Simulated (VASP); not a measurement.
# LiGeN (P6_3mc) in VASP: single point with PBE

Aim: the single point of LiGeN with PBE.

All numbers are computed with VASP 6.6.1; they aren't measurements. Logs are shortened: lines on timing, memory, paths and dates and some standing lists are left out, and cuts for length are marked.

**1. Starting point**

It takes space group P6_3mc (No. 186, hexagonal). The conventional cell has a = 3.012 Å, b = 3.012 Å, c = 9.419 Å, α = 90.00°, β = 90.00°, γ = 120.00°. Around Li (site symmetry 3m) lie 3 N at 2.17 Å. Around Ge (site symmetry 3m) lie 3 N at 2.01 Å. N (site symmetry 3m) is surrounded by 3 Ge at 2.01 Å and 3 Li at 2.17 Å.

The cell comes from a database or a generator and needn't be the stable form of this composition.

**2. Single point, PBE**

The input, INCAR:

```
SYSTEM = LiGeN
ALGO = Normal
EDIFF = 1E-6
ENCUT = 520
GGA = PE
ISIF = 2
ISMEAR = -1
LASPH = .True.
LCHARG = .False.
LREAL = .False.
LWAVE = .False.
NBANDS = 31
NELM = 60
PREC = Accurate
SIGMA = 0.02
```

The input, KPOINTS:

```
k-points
0
Gamma
  12 12 4
  0 0 0
```

The input, POSCAR:

```
LiGeN
1.0
    3.0124085355      0.0000000000      0.0000000000
   -1.5062042677      2.6088223183      0.0000000000
    0.0000000000      0.0000000000      9.4194590000
Li Ge N
2 2 2
Direct
    0.6666666667      0.3333333333      0.7416894063
    0.3333333333      0.6666666667      0.2416894063
    0.0000000000      0.0000000000      0.4984916932
    0.0000000000      0.0000000000      0.9984916932
    0.3333333333      0.6666666667      0.6044569004
    0.6666666667      0.3333333333      0.1044569004
```

Potentials or basis: VASP PAW PBE potentials, release 64 (Li_sv, Ge_d, N).

The run is started by

```
cat potpaw_PBE.64/Li_sv/POTCAR potpaw_PBE.64/Ge_d/POTCAR potpaw_PBE.64/N/POTCAR > POTCAR
mpirun -np 1 vasp_std > vasp.out
```

OUTCAR:

```text
SYSTEM = LiGeN
   EDIFF = 1E-6
   ENCUT = 520
   GGA = PE
   ISIF = 2
   ISMEAR = -1
   LASPH = .True.
   LREAL = .False.
   NELM = 60
   PREC = Accurate

 ion  position               nearest neighbor table
   1  0.667  0.333  0.742-   5 2.17   5 2.17   5 2.17
   2  0.333  0.667  0.242-   6 2.17   6 2.17   6 2.17
   3  0.000  0.000  0.498-   5 2.01   5 2.01   5 2.01
   4  0.000  0.000  0.998-   6 2.01   6 2.01   6 2.01
   5  0.333  0.667  0.604-   3 2.01   3 2.01   3 2.01   1 2.17   1 2.17   1 2.17
   6  0.667  0.333  0.104-   4 2.01   4 2.01   4 2.01   2 2.17   2 2.17   2 2.17

  LATTYP: Found a hexagonal cell.
 ALAT       =     3.0124085355
 C/A-ratio  =     3.1268863068

  Lattice vectors:

 A1 = (   3.0124085355,   0.0000000000,   0.0000000000)
 A2 = (  -1.5062042677,   2.6088223183,   0.0000000000)
 A3 = (   0.0000000000,   0.0000000000,   9.4194590000)

Analysis of symmetry for initial positions (statically):
=====================================================================
 Subroutine PRICEL returns:
 Original cell was already a primitive cell.

 Routine SETGRP: Setting up the symmetry group for a
 hexagonal supercell.

 Subroutine GETGRP returns: Found 12 space group operations
 (whereof  6 operations were pure point group operations)
 out of a pool of 24 trial point group operations.

The static configuration has the point symmetry C_3v.
 The point group associated with its full space group is C_6v.

Analysis of symmetry for dynamics (positions and initial velocities):
=====================================================================
 Subroutine PRICEL returns:
 Original cell was already a primitive cell.

 Routine SETGRP: Setting up the symmetry group for a
 hexagonal supercell.

 Subroutine GETGRP returns: Found 12 space group operations
 (whereof  6 operations were pure point group operations)
 out of a pool of 24 trial point group operations.

The dynamic configuration has the point symmetry C_3v.
 The point group associated with its full space group is C_6v.

 Subroutine INISYM returns: Found 12 space group operations
 (whereof  6 operations are pure point group operations),
 and found     1 'primitive' translations

----------------------------------------------------------------------------------------

                                     Primitive cell

  volume of cell :      74.0260

  direct lattice vectors                    reciprocal lattice vectors
     3.012408536  0.000000000  0.000000000     0.331960286  0.191657361  0.000000000
    -1.506204268  2.608822318  0.000000000     0.000000000  0.383314721  0.000000000
     0.000000000  0.000000000  9.419459000     0.000000000  0.000000000  0.106163210

  length of vectors
     3.012408536  3.012408535  9.419459000     0.383314721  0.383314721  0.106163210

  position of ions in fractional coordinates (direct lattice)
     0.666666667  0.333333333  0.741689406
     0.333333333  0.666666667  0.241689406
     0.000000000  0.000000000  0.498491693
     0.000000000  0.000000000  0.998491693
     0.333333333  0.666666667  0.604456900
     0.666666667  0.333333333  0.104456900

  ion indices of the primitive-cell ions
   primitive index   ion index
                 1           1
                 2           2
                 3           3
                 4           4
                 5           5
                 6           6

----------------------------------------------------------------------------------------

 KPOINTS: k-points

Automatic generation of k-mesh.
 Grid dimensions read from file:
 generate k-points for:   12   12    4

 Generating k-lattice:

  Cartesian coordinates                     Fractional coordinates (reciprocal lattice)
     0.027663357  0.015971447  0.000000000     0.083333333 -0.000000000  0.000000000
     0.000000000  0.031942893  0.000000000     0.000000000  0.083333333  0.000000000
     0.000000000  0.000000000  0.026540802     0.000000000  0.000000000  0.250000000

  Length of vectors
     0.031942893  0.031942893  0.026540802

  Shift w.r.t. Gamma in fractional coordinates (k-lattice)
     0.000000000  0.000000000  0.000000000

 Subroutine IBZKPT returns following result:
 ===========================================

 Found     57 irreducible k-points:

 Following reciprocal coordinates:
            Coordinates               Weight
  0.000000  0.000000  0.000000      1.000000
  0.083333  0.000000  0.000000      6.000000
  0.166667  0.000000  0.000000      6.000000
  0.250000  0.000000  0.000000      6.000000
  0.333333  0.000000  0.000000      6.000000
  0.416667 -0.000000  0.000000      6.000000
[... 16 lines left out ...]
  0.250000  0.000000  0.250000     12.000000
  0.333333  0.000000  0.250000     12.000000
 [... further k-points ...]
   k-points           NKPTS =     57   k-points in BZ     NKDIM =     57   number of bands    NBANDS=     31
   number of dos      NEDOS =    301   number of ions     NIONS =      6
   total plane-waves  NPLWV =  40320
   dimension x,y,z NGX =    24 NGY =   24 NGZ =   70
   dimension x,y,z NGXF=    48 NGYF=   48 NGZF=  140
   ions per type =               2   2   2
   NGX,Y,Z   is equivalent  to a cutoff of  13.24, 13.24, 12.35 a.u.
   NGXF,Y,Z  is equivalent  to a cutoff of  26.49, 26.49, 24.71 a.u.
 SYSTEM =  LiGeN
   PREC   = accura    normal or accurate (medium, high low for compatibility)
   ISTART =      0    job   : 0-new  1-cont  2-samecut
   ICHARG =      2    charge: 1-file 2-atom 10-const
   ISPIN  =      1    spin polarized calculation?
   LNONCOLLINEAR =      F non collinear calculations
   LSORBIT =      F    spin-orbit coupling
   LASPH  =      T    aspherical Exc in radial PAW
   ENCUT  =  520.0 eV  38.22 Ry    6.18 a.u.   5.60  5.60 17.51*2*pi/ulx,y,z
   NELM   =     60;   NELMIN=  2; NELMDL= -5     # of ELM steps
   EDIFF  = 0.1E-05   stopping-criterion for ELM
   LREAL  =      F    real-space projection
   EDIFFG = 0.1E-04   stopping-criterion for IOM
   NSW    =      0    number of steps for IOM
   IBRION =     -1    ionic relax: 0-MD 1-quasi-New 2-CG
   NFREE  =      0    steps in history (QN), initial steepest desc. (CG)
   ISIF   =      2    stress and relaxation
   ISYM   =      2    0-nonsym 1-usesym 2-fastsym
   POTIM  = 0.5000    time-step for ionic-motion
   TEBEG  =    0.0;   TEEND  =   0.0 temperature during run
   PSTRESS=    0.0 pullay stress
   NELECT =      44.0000    total number of electrons
   NUPDOWN=      -1.0000    fix difference up-down
   EMIN   =  10.00;   EMAX   =-10.00  energy-range for DOS
   EFERMI =   0.00;   METHOD = LEGACY
   ISMEAR =    -1;   SIGMA  =   0.02  broadening in eV -4-tet -1-fermi 0-gaus
   EFERMI_NEDOS =   21; number of points for ismear=-14 and -15
   IALGO  =     38    algorithm
   IMIX   =      4    mixing-type and parameters
     AMIX     =   0.40;   BMIX     =  1.00
     AMIX_MAG =   1.60;   BMIX_MAG =  1.00
  volume/ion in A,a.u.               =      12.34        83.26
  Fermi-wavevector in a.u.,A,eV,Ry     =   1.376462  2.601136 25.778252  1.894648
  Thomas-Fermi vector in A             =   2.501705
   LORBIT       =      0    0 simple, 1 ext, 2 COOP (PROOUT), +10 PAW based schemes
   GGA     = PE    functional components
   LHFCALC =     F    Hartree Fock is set to
   AEXX    =    0.0000 exact exchange contribution
   IVDW    =     0    specifies the selected vdW correction
   LEPSILON=     F    determine dielectric tensor
   LRPA    =     F    only Hartree local field effects (RPA)
 non-spin polarized calculation
  energy-cutoff  :      520.00
  volume of cell :       74.03
 maximum number of plane-waves:      2040
 NGX is ok and might be reduce to    24
   NGX = 11   NGY = 11   NGZ = 35

 number of electron      44.0000018 magnetization

 Free energy of the ion-electron system (eV)
  ---------------------------------------------------
  ext. energy  EPLUGINS =         0.00000000
  ---------------------------------------------------
  free energy    TOTEN  =       -31.36837176 eV

  energy without entropy =      -31.36837176  energy(sigma->0) =      -31.36837176

 E-fermi :   5.1378     XC(G=0): -10.4031

 val. band max:        4.6127600848   @ k =   0.2500   0.0000   0.0000
 cond. band min:       6.0745868112   @ k =   0.5000   0.0000   0.0000
 fundamental gap:      1.4618267264
 Fermi energy:         5.1378491244

 k-point     1 :       0.0000    0.0000    0.0000
  band No.  band energies     occupation
      1     -40.5827      2.00000
      2     -40.5826      2.00000
      3     -19.3924      2.00000
      4     -19.3924      2.00000
      5     -19.3924      2.00000
      6     -19.3924      2.00000
[... 23 lines left out ...]
     30      12.9817      0.00000
     31      17.1522      0.00000

 k-point     2 :       0.0833    0.0000    0.0000
  band No.  band energies     occupation
      1     -40.5816      2.00000
      2     -40.5815      2.00000
      3     -19.3961      2.00000
      4     -19.3960      2.00000
      5     -19.3861      2.00000
      6     -19.3861      2.00000
[... 23 lines left out ...]
     30      13.0536      0.00000
     31      16.2914      0.00000

 k-point     3 :       0.1667    0.0000    0.0000
  band No.  band energies     occupation
      1     -40.5787      2.00000
      2     -40.5786      2.00000
      3     -19.4067      2.00000
      4     -19.4066      2.00000
      5     -19.3688      2.00000
      6     -19.3688      2.00000
[... 23 lines left out ...]
     30      13.1483      0.00000
     31      14.9186      0.00000

 k-point     4 :       0.2500    0.0000    0.0000
  band No.  band energies     occupation
      1     -40.5747      2.00000
      2     -40.5746      2.00000
      3     -19.4225      2.00000
      4     -19.4223      2.00000
      5     -19.3452      2.00000
      6     -19.3452      2.00000
[... 635 lines left out ...]
     30      13.1136      0.00000
     31      15.1994      0.00000

 k-point    23 :       0.2500    0.0000    0.2500
  band No.  band energies     occupation
      1     -40.5746      2.00000
      2     -40.5746      2.00000
      3     -19.4224      2.00000
      4     -19.4224      2.00000
      5     -19.3452      2.00000
      6     -19.3452      2.00000
[... 23 lines left out ...]
     30      13.0696      0.00000
     31      14.5856      0.00000

 k-point    24 :       0.3333    0.0000    0.2500
  band No.  band energies     occupation
      1     -40.5706      2.00000
      2     -40.5706      2.00000
      3     -19.4393      2.00000
      4     -19.4392      2.00000
      5     -19.3219      2.00000
      6     -19.3219      2.00000
[... 23 lines left out ...]
     30      12.9092      0.00000
     31      14.7804      0.00000

 [... further k-points ...]

------------------------ aborting loop because EDIFF is reached ----------------------------------------

  FORCE on cell =-STRESS in cart. coord.  units (eV):
  Direction    XX          YY          ZZ          XY          YZ          ZX
  --------------------------------------------------------------------------------------
  -------------------------------------------------------------------------------------
  Total        0.1095951      0.1095951      0.0625086      0.0000000      0.0000000      0.0000000
  in kB        2.3720143      2.3720143      1.3529001      0.0000000      0.0000000      0.0000000
  external PRESSURE =       2.0323096 kB  Pullay stress =       0.0000000 kB

 VOLUME and BASIS-vectors are now :
 -----------------------------------------------------------------------------
  energy-cutoff  :      520.00
  volume of cell :       74.03
      direct lattice vectors                 reciprocal lattice vectors
     3.012408536  0.000000000  0.000000000     0.331960286  0.191657361  0.000000000
    -1.506204268  2.608822318  0.000000000     0.000000000  0.383314721  0.000000000
     0.000000000  0.000000000  9.419459000     0.000000000  0.000000000  0.106163210

 POSITION                                       TOTAL-FORCE (eV/Angst)
 -----------------------------------------------------------------------------------
      1.50620      0.86961      6.98631         0.000000     -0.000000      0.007372
     -0.00000      1.73921      2.27658        -0.000000     -0.000000      0.007372
      0.00000      0.00000      4.69552        -0.000000      0.000000     -0.021029
      0.00000      0.00000      9.40525        -0.000000     -0.000000     -0.021029
     -0.00000      1.73921      5.69366         0.000000     -0.000000      0.013657
      1.50620      0.86961      0.98393        -0.000000      0.000000      0.013657
 -----------------------------------------------------------------------------------
    total drift:                                0.000000      0.000001     -0.002160

  FREE ENERGIE OF THE ION-ELECTRON SYSTEM (eV)
  ---------------------------------------------------
  free  energy   TOTEN  =       -31.3683717618 eV

  energy  without entropy=      -31.3683717618  energy(sigma->0) =      -31.36837176
```

It took 84 s on 1 thread of Intel Xeon Platinum 8488C (Sapphire Rapids), shared host; peak memory 0.25 GiB.

What came out:

```yaml
Free_energy: -31.3684 eV
Largest_force: 0.021 eV/Å
Band_gap_on_the_k_mesh: 1.46 eV, indirect (least direct gap 2.44 eV)
```

Forces on the atoms (eV/Å):
```
Li   0.000  0.000  0.007
Li   0.000  0.000  0.007
Ge   0.000  0.000 -0.021
Ge   0.000  0.000 -0.021
N    0.000  0.000  0.014
N    0.000  0.000  0.014
```

Caveat: the cutoff is under 1.25 times the usual one of these potentials, so pressure, stress and relaxed cells hold a basis-set (Pulay) error.
